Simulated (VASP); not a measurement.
# NaPt2 (Fd-3m) in VASP: a series of runs

NaPt2 is run at these levels: r2SCAN; tasks: single point.

All numbers are computed with VASP 6.6.1; they aren't measurements. Logs are shortened: lines on timing, memory, paths and dates and some standing lists are left out, and cuts for length are marked.

### Step 1. The cell of the first run

It takes space group Fd-3m (No. 227, cubic). The conventional cell has a = 7.506 Å, b = 7.506 Å, c = 7.506 Å, α = 90.00°, β = 90.00°, γ = 90.00°. Na (site symmetry -43m) has 12 Pt at 3.11 Å and 4 Na at 3.25 Å within 4.1 Å. Pt (site symmetry -3m) has 6 Pt at 2.65 Å and 6 Na at 3.11 Å within 3.5 Å.

### Step 2. Single point, r2SCAN

File POSCAR:

```
NaPt2
1.0
    0.0000000000      3.7531388666      3.7531388666
    3.7531388666      0.0000000000      3.7531388666
    3.7531388666      3.7531388666      0.0000000000
Na Pt
2 4
Direct
    0.7500000000      0.7500000000      0.7500000000
    0.5000000000      0.5000000000      0.5000000000
    0.1250000000      0.1250000000      0.1250000000
    0.6250000000      0.1250000000      0.1250000000
    0.1250000000      0.1250000000      0.6250000000
    0.1250000000      0.6250000000      0.1250000000
```

File INCAR.step1:

```
PREC = Accurate
ENCUT = 520
ISMEAR = -1
SIGMA = 0.1
LREAL = False
LASPH = True
NELM = 60
NBANDS = 36
GGA = PE
ALGO = Normal
EDIFF = 1E-4
LWAVE = True
LCHARG = False
```

File INCAR.step2:

```
PREC = Accurate
ENCUT = 520
EDIFF = 1E-7
ISMEAR = -1
SIGMA = 0.1
LREAL = False
LASPH = True
NELM = 60
ALGO = Normal
ISIF = 2
LWAVE = False
LCHARG = False
METAGGA = R2SCAN
LMIXTAU = True
NBANDS = 36
ISTART = 1
```

File KPOINTS:

```
regular mesh
0
Gamma
  7 7 7
```

Potentials or basis: VASP PAW PBE potentials, release 64 (Na_pv, Pt).

Launch:

```sh
cat potpaw_PBE.64/Na_pv/POTCAR potpaw_PBE.64/Pt/POTCAR > POTCAR
cp INCAR.step1 INCAR
mpirun -np 1 vasp_std > vasp.out
cp INCAR.step2 INCAR
mpirun -np 1 vasp_std > vasp.out
```

OUTCAR:

```text
PREC = Accurate
   ENCUT = 520
   EDIFF = 1E-7
   ISMEAR = -1
   LREAL = False
   LASPH = True
   NELM = 60
   ISIF = 2
   METAGGA = R2SCAN
   ISTART = 1

 ion  position               nearest neighbor table
   1  0.750  0.750  0.750-   5 3.11   3 3.11   4 3.11   6 3.11   4 3.11   6 3.11   3 3.11   6 3.11
                             5 3.11   3 3.11   5 3.11   4 3.11
   2  0.500  0.500  0.500-   6 3.11   4 3.11   3 3.11   5 3.11   5 3.11   5 3.11   3 3.11   4 3.11
                             6 3.11   4 3.11   3 3.11   6 3.11
   3  0.125  0.125  0.125-   4 2.65   5 2.65   6 2.65   5 2.65   6 2.65   4 2.65   2 3.11   1 3.11
                             2 3.11   1 3.11   2 3.11   1 3.11
   4  0.625  0.125  0.125-   3 2.65   5 2.65   6 2.65   3 2.65   5 2.65   6 2.65   1 3.11   2 3.11
                             1 3.11   2 3.11   1 3.11   2 3.11
   5  0.125  0.125  0.625-   3 2.65   3 2.65   4 2.65   6 2.65   6 2.65   4 2.65   1 3.11   2 3.11
                             2 3.11   1 3.11   2 3.11   1 3.11
   6  0.125  0.625  0.125-   3 2.65   5 2.65   3 2.65   4 2.65   5 2.65   4 2.65   2 3.11   1 3.11
                             1 3.11   2 3.11   1 3.11   2 3.11

  LATTYP: Found a face centered cubic cell.
 ALAT       =     7.5062777332

  Lattice vectors:

 A1 = (   0.0000000000,   3.7531388666,   3.7531388666)
 A2 = (   3.7531388666,   0.0000000000,   3.7531388666)
 A3 = (   3.7531388666,   3.7531388666,   0.0000000000)

Analysis of symmetry for initial positions (statically):
=====================================================================
 Subroutine PRICEL returns:
 Original cell was already a primitive cell.

 Routine SETGRP: Setting up the symmetry group for a
 face centered cubic supercell.

 Subroutine GETGRP returns: Found 48 space group operations
 (whereof 24 operations were pure point group operations)
 out of a pool of 48 trial point group operations.

The static configuration has the point symmetry T_d .
 The point group associated with its full space group is O_h .

Analysis of symmetry for dynamics (positions and initial velocities):
=====================================================================
 Subroutine PRICEL returns:
 Original cell was already a primitive cell.

 Routine SETGRP: Setting up the symmetry group for a
 face centered cubic supercell.

 Subroutine GETGRP returns: Found 48 space group operations
 (whereof 24 operations were pure point group operations)
 out of a pool of 48 trial point group operations.

The dynamic configuration has the point symmetry T_d .
 The point group associated with its full space group is O_h .

 Subroutine INISYM returns: Found 48 space group operations
 (whereof 24 operations are pure point group operations),
 and found     1 'primitive' translations

----------------------------------------------------------------------------------------

                                     Primitive cell

  volume of cell :     105.7338

  direct lattice vectors                    reciprocal lattice vectors
     0.000000000  3.753138867  3.753138867    -0.133221823  0.133221823  0.133221823
     3.753138867  0.000000000  3.753138867     0.133221823 -0.133221823  0.133221823
     3.753138867  3.753138867  0.000000000     0.133221823  0.133221823 -0.133221823

  length of vectors
     5.307739887  5.307739887  5.307739887     0.230746965  0.230746965  0.230746965

  position of ions in fractional coordinates (direct lattice)
     0.750000000  0.750000000  0.750000000
     0.500000000  0.500000000  0.500000000
     0.125000000  0.125000000  0.125000000
     0.625000000  0.125000000  0.125000000
     0.125000000  0.125000000  0.625000000
     0.125000000  0.625000000  0.125000000

  ion indices of the primitive-cell ions
   primitive index   ion index
                 1           1
                 2           2
                 3           3
                 4           4
                 5           5
                 6           6

----------------------------------------------------------------------------------------

 KPOINTS: regular mesh

Automatic generation of k-mesh.
 Grid dimensions read from file:
 generate k-points for:    7    7    7

 Generating k-lattice:

  Cartesian coordinates                     Fractional coordinates (reciprocal lattice)
    -0.019031689  0.019031689  0.019031689     0.142857143  0.000000000  0.000000000
     0.019031689 -0.019031689  0.019031689     0.000000000  0.142857143  0.000000000
     0.019031689  0.019031689 -0.019031689     0.000000000  0.000000000  0.142857143

  Length of vectors
     0.032963852  0.032963852  0.032963852

  Shift w.r.t. Gamma in fractional coordinates (k-lattice)
     0.000000000  0.000000000  0.000000000

 Subroutine IBZKPT returns following result:
 ===========================================

 Found     20 irreducible k-points:

 Following reciprocal coordinates:
            Coordinates               Weight
  0.000000  0.000000  0.000000      1.000000
  0.142857  0.000000  0.000000      8.000000
  0.285714  0.000000  0.000000      8.000000
  0.428571  0.000000  0.000000      8.000000
  0.142857  0.142857  0.000000      6.000000
  0.285714  0.142857  0.000000     24.000000
[... 12 lines left out ...]
 -0.428571  0.428571  0.142857     24.000000
 -0.285714  0.428571  0.142857     24.000000
   k-points           NKPTS =     20   k-points in BZ     NKDIM =     20   number of bands    NBANDS=     36
   number of dos      NEDOS =    301   number of ions     NIONS =      6
   total plane-waves  NPLWV =  64000
   dimension x,y,z NGX =    40 NGY =   40 NGZ =   40
   dimension x,y,z NGXF=    80 NGYF=   80 NGZF=   80
   ions per type =               2   4
   NGX,Y,Z   is equivalent  to a cutoff of  12.53, 12.53, 12.53 a.u.
   NGXF,Y,Z  is equivalent  to a cutoff of  25.06, 25.06, 25.06 a.u.
 SYSTEM =  unknown system
   PREC   = accura    normal or accurate (medium, high low for compatibility)
   ISTART =      1    job   : 0-new  1-cont  2-samecut
   ICHARG =      0    charge: 1-file 2-atom 10-const
   ISPIN  =      1    spin polarized calculation?
   LNONCOLLINEAR =      F non collinear calculations
   LSORBIT =      F    spin-orbit coupling
   LASPH  =      T    aspherical Exc in radial PAW
   ENCUT  =  520.0 eV  38.22 Ry    6.18 a.u.   9.87  9.87  9.87*2*pi/ulx,y,z
   NELM   =     60;   NELMIN=  2; NELMDL=  0     # of ELM steps
   EDIFF  = 0.1E-06   stopping-criterion for ELM
   LREAL  =      F    real-space projection
   EDIFFG = 0.1E-05   stopping-criterion for IOM
   NSW    =      0    number of steps for IOM
   IBRION =     -1    ionic relax: 0-MD 1-quasi-New 2-CG
   NFREE  =      0    steps in history (QN), initial steepest desc. (CG)
   ISIF   =      2    stress and relaxation
   ISYM   =      2    0-nonsym 1-usesym 2-fastsym
   POTIM  = 0.5000    time-step for ionic-motion
   TEBEG  =    0.0;   TEEND  =   0.0 temperature during run
   PSTRESS=    0.0 pullay stress
   NELECT =      54.0000    total number of electrons
   NUPDOWN=      -1.0000    fix difference up-down
   EMIN   =  10.00;   EMAX   =-10.00  energy-range for DOS
   EFERMI =   0.00;   METHOD = LEGACY
   ISMEAR =    -1;   SIGMA  =   0.10  broadening in eV -4-tet -1-fermi 0-gaus
   EFERMI_NEDOS =   21; number of points for ismear=-14 and -15
   IALGO  =     38    algorithm
   IMIX   =      4    mixing-type and parameters
     AMIX     =   0.40;   BMIX     =  1.00
     AMIX_MAG =   1.60;   BMIX_MAG =  1.00
  volume/ion in A,a.u.               =      17.62       118.92
  Fermi-wavevector in a.u.,A,eV,Ry     =   1.308584  2.472864 23.298492  1.712391
  Thomas-Fermi vector in A             =   2.439240
   LORBIT       =      0    0 simple, 1 ext, 2 COOP (PROOUT), +10 PAW based schemes
   METAGGA = R2SCAN    functional components
   LHFCALC =     F    Hartree Fock is set to
   AEXX    =    0.0000 exact exchange contribution
   IVDW    =     0    specifies the selected vdW correction
   LEPSILON=     F    determine dielectric tensor
   LRPA    =     F    only Hartree local field effects (RPA)
 non-spin polarized calculation
  energy-cutoff  :      520.00
  volume of cell :      105.73
 maximum number of plane-waves:      2862
   NGX = 19   NGY = 19   NGZ = 19

 number of electron      54.0000006 magnetization

 Free energy of the ion-electron system (eV)
  ---------------------------------------------------
  ext. energy  EPLUGINS =         0.00000000
  ---------------------------------------------------
  free energy    TOTEN  =      -215.87022864 eV

  energy without entropy =     -215.81435341  energy(sigma->0) =     -215.84229103

 E-fermi :   5.9461     XC(G=0): -11.9770

 val. band max:        5.9234440997   @ k =  -0.4286   0.2857   0.0000
 cond. band min:       6.1723094040   @ k =  -0.2857   0.2857   0.0000
 fundamental gap:      0.2488653043
 Fermi energy:         5.9460888660

 k-point     1 :       0.0000    0.0000    0.0000
  band No.  band energies     occupation
      1     -18.0309      2.00000
      2     -18.0304      2.00000
      3     -18.0304      2.00000
      4     -17.9927      2.00000
      5     -17.9923      2.00000
      6     -17.9923      2.00000
[... 28 lines left out ...]
     35      13.0583      0.00000
     36      13.0583      0.00000

 k-point     2 :       0.1429    0.0000    0.0000
  band No.  band energies     occupation
      1     -18.0316      2.00000
      2     -18.0311      2.00000
      3     -18.0301      2.00000
      4     -17.9932      2.00000
      5     -17.9919      2.00000
      6     -17.9915      2.00000
[... 28 lines left out ...]
     35      13.2167      0.00000
     36      13.9905      0.00000
[... 661 lines left out ...]
     35      16.2343      0.00000
     36      16.2397      0.00000

 k-point    20 :      -0.2857    0.4286    0.1429
  band No.  band energies     occupation
      1     -18.0406      2.00000
      2     -18.0383      2.00000
      3     -18.0158      2.00000
      4     -18.0077      2.00000
      5     -17.9854      2.00000
      6     -17.9835      2.00000
[... 28 lines left out ...]
     35      15.6174      0.00000
     36      16.1723      0.00000

------------------------ aborting loop because EDIFF is reached ----------------------------------------

  FORCE on cell =-STRESS in cart. coord.  units (eV):
  Direction    XX          YY          ZZ          XY          YZ          ZX
  --------------------------------------------------------------------------------------
  -------------------------------------------------------------------------------------
  Total        0.0606457      0.0606457      0.0606457      0.0000000      0.0000000     -0.0000000
  in kB        0.9189597      0.9189597      0.9189597      0.0000000      0.0000000     -0.0000000
  external PRESSURE =       0.9189597 kB  Pullay stress =       0.0000000 kB

 VOLUME and BASIS-vectors are now :
 -----------------------------------------------------------------------------
  energy-cutoff  :      520.00
  volume of cell :      105.73
      direct lattice vectors                 reciprocal lattice vectors
     0.000000000  3.753138867  3.753138867    -0.133221823  0.133221823  0.133221823
     3.753138867  0.000000000  3.753138867     0.133221823 -0.133221823  0.133221823
     3.753138867  3.753138867  0.000000000     0.133221823  0.133221823 -0.133221823

 POSITION                                       TOTAL-FORCE (eV/Angst)
 -----------------------------------------------------------------------------------
      5.62971      5.62971      5.62971        -0.000000     -0.000000     -0.000000
      3.75314      3.75314      3.75314         0.000000      0.000000      0.000000
      0.93828      0.93828      0.93828        -0.000000      0.000000      0.000000
      0.93828      2.81485      2.81485        -0.000000      0.000000      0.000000
      2.81485      2.81485      0.93828        -0.000000      0.000000      0.000000
      2.81485      0.93828      2.81485        -0.000000      0.000000      0.000000
 -----------------------------------------------------------------------------------
    total drift:                                0.000000     -0.000000      0.000000

  FREE ENERGIE OF THE ION-ELECTRON SYSTEM (eV)
  ---------------------------------------------------
  free  energy   TOTEN  =      -215.8702286423 eV

  energy  without entropy=     -215.8143534101  energy(sigma->0) =     -215.84229103
```

Run time: 2.1 min. Hardware: 1 thread of Intel Xeon 6975P-C (Granite Rapids), shared host; peak memory 0.28 GiB.

What came out:

```
Free energy            : -215.8702 eV
Pressure               : 0.1 GPa
Band gap on the k mesh : zero (bands 27 and 28 overlap by 2.26 eV)
```

Caveat: the PAW data sets were made with another functional, which shifts forces and pressure a little; spin-orbit coupling is left out, which moves the levels of the heavy elements.

(Part 1 of 2 ends here.)
